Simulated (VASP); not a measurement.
# Y3Sn (Fm-3m) in VASP: single point with PBEsol

Aim: the single point of Y3Sn with PBEsol.

Everything below comes from runs of VASP 6.6.1. Logs are shortened: lines on timing, memory, paths and dates and some standing lists are left out, and cuts for length are marked.

## Step 1: The cell of the first run

It takes space group Fm-3m (No. 225, cubic). The conventional cell has a = 7.692 Å, b = 7.692 Å, c = 7.692 Å, α = 90.00°, β = 90.00°, γ = 90.00°. Within 4.4 Å of Y (site symmetry m-3m) lie 8 Y at 3.33 Å and 6 Sn at 3.85 Å. Y (site symmetry -43m) has 10 Y at 3.33 to 3.85 Å and 4 Sn at 3.33 Å within 4.4 Å. Within 4.4 Å of Sn (site symmetry m-3m) lie 14 Y at 3.33 to 3.85 Å.

## Step 2: Single point, PBEsol

INCAR

```
SYSTEM = Y3Sn
  PREC = Accurate
  ENCUT = 520
  EDIFF = 1E-6
  ISMEAR = -1
  SIGMA = 0.1
  LREAL = .FALSE.
  LASPH = .TRUE.
  NELM = 100
  ALGO = Normal
  ISIF = 2
  LWAVE = .FALSE.
  LCHARG = .TRUE.
  GGA = PS
  LELF = .TRUE.
  LVHAR = .TRUE.
  NBANDS = 32
```

KPOINTS

```
regular mesh
0
G
  5 5 5
  0 0 0
```

POSCAR

```
Y3Sn
1.0
    0.0000000000      3.8460590000      3.8460590000
    3.8460590000      0.0000000000      3.8460590000
    3.8460590000      3.8460590000      0.0000000000
Y Sn
3 1
Direct
    0.0000000000      0.0000000000      0.0000000000
    0.2500000000      0.2500000000      0.2500000000
    0.7500000000      0.7500000000      0.7500000000
    0.5000000000      0.5000000000      0.5000000000
```

Potentials or basis: VASP PAW PBE potentials, release 64 (Y_sv, Sn_d).

The run is started by

```console
cat potpaw_PBE.64/Y_sv/POTCAR potpaw_PBE.64/Sn_d/POTCAR > POTCAR
mpirun -np 1 vasp_std > vasp.out
```

OUTCAR:

```text
SYSTEM = Y3Sn
   PREC = Accurate
   ENCUT = 520
   EDIFF = 1E-6
   ISMEAR = -1
   LREAL = .FALSE.
   LASPH = .TRUE.
   NELM = 100
   ISIF = 2
   GGA = PS

 ion  position               nearest neighbor table
   1  0.000  0.000  0.000-   3 3.33   3 3.33   3 3.33   2 3.33   3 3.33   2 3.33   2 3.33   2 3.33
                             4 3.85   4 3.85   4 3.85   4 3.85   4 3.85   4 3.85
   2  0.250  0.250  0.250-   1 3.33   1 3.33   1 3.33   1 3.33   4 3.33   4 3.33   4 3.33   4 3.33
                             3 3.85   3 3.85   3 3.85   3 3.85   3 3.85   3 3.85
   3  0.750  0.750  0.750-   4 3.33   4 3.33   4 3.33   1 3.33   4 3.33   1 3.33   1 3.33   1 3.33
                             2 3.85   2 3.85   2 3.85   2 3.85   2 3.85   2 3.85
   4  0.500  0.500  0.500-   2 3.33   2 3.33   2 3.33   2 3.33   3 3.33   3 3.33   3 3.33   3 3.33
                             1 3.85   1 3.85   1 3.85   1 3.85   1 3.85   1 3.85

  LATTYP: Found a face centered cubic cell.
 ALAT       =     7.6921180000

  Lattice vectors:

 A1 = (   0.0000000000,   3.8460590000,   3.8460590000)
 A2 = (   3.8460590000,   0.0000000000,   3.8460590000)
 A3 = (   3.8460590000,   3.8460590000,   0.0000000000)

Analysis of symmetry for initial positions (statically):
=====================================================================
 Subroutine PRICEL returns:
 Original cell was already a primitive cell.

 Routine SETGRP: Setting up the symmetry group for a
 face centered cubic supercell.

 Subroutine GETGRP returns: Found 48 space group operations
 (whereof 48 operations were pure point group operations)
 out of a pool of 48 trial point group operations.

The static configuration has the point symmetry O_h .

Analysis of symmetry for dynamics (positions and initial velocities):
=====================================================================
 Subroutine PRICEL returns:
 Original cell was already a primitive cell.

 Routine SETGRP: Setting up the symmetry group for a
 face centered cubic supercell.

 Subroutine GETGRP returns: Found 48 space group operations
 (whereof 48 operations were pure point group operations)
 out of a pool of 48 trial point group operations.

The dynamic configuration has the point symmetry O_h .

 Subroutine INISYM returns: Found 48 space group operations
 (whereof 48 operations are pure point group operations),
 and found     1 'primitive' translations

----------------------------------------------------------------------------------------

                                     Primitive cell

[... 79 lines left out ...]
   EDIFF  = 0.1E-05   stopping-criterion for ELM
   LREAL  =      F    real-space projection
   EDIFFG = 0.1E-04   stopping-criterion for IOM
   NSW    =      0    number of steps for IOM
   IBRION =     -1    ionic relax: 0-MD 1-quasi-New 2-CG
   NFREE  =      0    steps in history (QN), initial steepest desc. (CG)
   ISIF   =      2    stress and relaxation
   ISYM   =      2    0-nonsym 1-usesym 2-fastsym
   POTIM  = 0.5000    time-step for ionic-motion
   TEBEG  =    0.0;   TEEND  =   0.0 temperature during run
   PSTRESS=    0.0 pullay stress
   NELECT =      47.0000    total number of electrons
   NUPDOWN=      -1.0000    fix difference up-down
   EMIN   =  10.00;   EMAX   =-10.00  energy-range for DOS
   EFERMI =   0.00;   METHOD = LEGACY
   ISMEAR =    -1;   SIGMA  =   0.10  broadening in eV -4-tet -1-fermi 0-gaus
   EFERMI_NEDOS =   21; number of points for ismear=-14 and -15
   IALGO  =     38    algorithm
   IMIX   =      4    mixing-type and parameters
     AMIX     =   0.40;   BMIX     =  1.00
     AMIX_MAG =   1.60;   BMIX_MAG =  1.00
  volume/ion in A,a.u.               =      28.45       191.96
  Fermi-wavevector in a.u.,A,eV,Ry     =   1.219218  2.303989 20.224972  1.486494
  Thomas-Fermi vector in A             =   2.354478
   LORBIT       =      0    0 simple, 1 ext, 2 COOP (PROOUT), +10 PAW based schemes
   GGA     = PS    functional components
   LHFCALC =     F    Hartree Fock is set to
   AEXX    =    0.0000 exact exchange contribution
   IVDW    =     0    specifies the selected vdW correction
   LEPSILON=     F    determine dielectric tensor
   LRPA    =     F    only Hartree local field effects (RPA)
 non-spin polarized calculation
  energy-cutoff  :      520.00
  volume of cell :      113.78
 maximum number of plane-waves:      3119
   NGX = 21   NGY = 21   NGZ = 21

 number of electron      46.9999992 magnetization

 Free energy of the ion-electron system (eV)
  ---------------------------------------------------
  ext. energy  EPLUGINS =         0.00000000
  ---------------------------------------------------
  free energy    TOTEN  =       -25.91296571 eV

  energy without entropy =      -25.70879531  energy(sigma->0) =      -25.81088051

 E-fermi :   4.7576     XC(G=0): -10.1574

 val. band max:        4.7290850301   @ k =   0.4000   0.0000   0.0000
 cond. band min:       4.7655013825   @ k =  -0.4000   0.4000   0.0000
 fundamental gap:      0.0364163524
 Fermi energy:         4.7576024360

 k-point     1 :       0.0000    0.0000    0.0000
  band No.  band energies     occupation
      1     -37.9615      2.00000
      2     -37.7690      2.00000
      3     -37.7623      2.00000
      4     -18.1181      2.00000
      5     -18.1181      2.00000
      6     -18.1181      2.00000
[... 339 lines left out ...]
     31       7.6503      0.00000
     32       8.0292      0.00000

------------------------ aborting loop because EDIFF is reached ----------------------------------------

  FORCE on cell =-STRESS in cart. coord.  units (eV):
  Direction    XX          YY          ZZ          XY          YZ          ZX
  --------------------------------------------------------------------------------------
  -------------------------------------------------------------------------------------
  Total       -1.9115173     -1.9115173     -1.9115173     -0.0000000      0.0000000      0.0000000
  in kB      -26.9160297    -26.9160297    -26.9160297     -0.0000000      0.0000000      0.0000000
  external PRESSURE =     -26.9160297 kB  Pullay stress =       0.0000000 kB

 VOLUME and BASIS-vectors are now :
 -----------------------------------------------------------------------------
  energy-cutoff  :      520.00
  volume of cell :      113.78
      direct lattice vectors                 reciprocal lattice vectors
     0.000000000  3.846059000  3.846059000    -0.130003206  0.130003206  0.130003206
     3.846059000  0.000000000  3.846059000     0.130003206 -0.130003206  0.130003206
     3.846059000  3.846059000  0.000000000     0.130003206  0.130003206 -0.130003206

 POSITION                                       TOTAL-FORCE (eV/Angst)
 -----------------------------------------------------------------------------------
      0.00000      0.00000      0.00000         0.000000      0.000000     -0.000000
      1.92303      1.92303      1.92303        -0.000000      0.000000     -0.000000
      5.76909      5.76909      5.76909         0.000000     -0.000000      0.000000
      3.84606      3.84606      3.84606         0.000000      0.000000     -0.000000
 -----------------------------------------------------------------------------------
    total drift:                               -0.000000      0.000000      0.000000

  FREE ENERGIE OF THE ION-ELECTRON SYSTEM (eV)
  ---------------------------------------------------
  free  energy   TOTEN  =       -25.9129657072 eV

  energy  without entropy=      -25.7087953100  energy(sigma->0) =      -25.81088051
```

OSZICAR:

```text
N       E                     dE             d eps       ncg     rms          rms(c)
DAV:   1     0.371840752763E+03    0.37184E+03   -0.22844E+04   648   0.168E+03
DAV:   2     0.148536598821E+02   -0.35699E+03   -0.34343E+03   640   0.453E+02
DAV:   3    -0.229637322983E+02   -0.37817E+02   -0.35857E+02   912   0.113E+02
DAV:   4    -0.267529866352E+02   -0.37893E+01   -0.37060E+01   920   0.275E+01
DAV:   5    -0.268832462854E+02   -0.13026E+00   -0.13012E+00   944   0.561E+00    0.376E+01
DAV:   6    -0.260120580400E+02    0.87119E+00   -0.13495E+00   936   0.968E+00    0.245E+01
DAV:   7    -0.259431186645E+02    0.68939E-01   -0.18519E+00   800   0.699E+00    0.384E+00
DAV:   8    -0.259162015486E+02    0.26917E-01   -0.37835E-01   848   0.277E+00    0.134E+00
DAV:   9    -0.259131945287E+02    0.30070E-02   -0.22327E-02   912   0.115E+00    0.466E-01
DAV:  10    -0.259132845679E+02   -0.90039E-04   -0.77587E-03   776   0.559E-01    0.347E-01
DAV:  11    -0.259129574648E+02    0.32710E-03   -0.17328E-03   872   0.231E-01    0.291E-02
DAV:  12    -0.259129667000E+02   -0.92353E-05   -0.11182E-04   984   0.671E-02    0.207E-02
DAV:  13    -0.259129657072E+02    0.99282E-06   -0.79543E-06   888   0.176E-02
   1 F= -.25912966E+02 E0= -.25810881E+02  d E =-.204170E+00
```

It took 53 s on 1 thread of Intel Xeon Platinum 8259CL at 2.50GHz (Skylake/Cascade Lake), shared host; peak memory 0.25 GiB.

What came out:

```
Free energy            : -25.9130 eV
Pressure               : -2.7 GPa
Band gap on the k mesh : zero (an odd number of electrons rules out a gap without spin polarisation)
```

Levels at points of the mesh, in eV from the Fermi level:
```csv
k point,band 22,band 23,band 24,band 25,band 26,band 27
"(0.00, 0.00, 0.00)",-1.21,-1.21,-0.54,0.40,0.40,0.40
```

Caveat: the PAW data sets were made with another functional, which shifts forces and pressure a little; spin-orbit coupling is left out, which moves the levels of the heavy elements.

The gap in the log of VASP goes by the Fermi energy; the results here count the filled bands.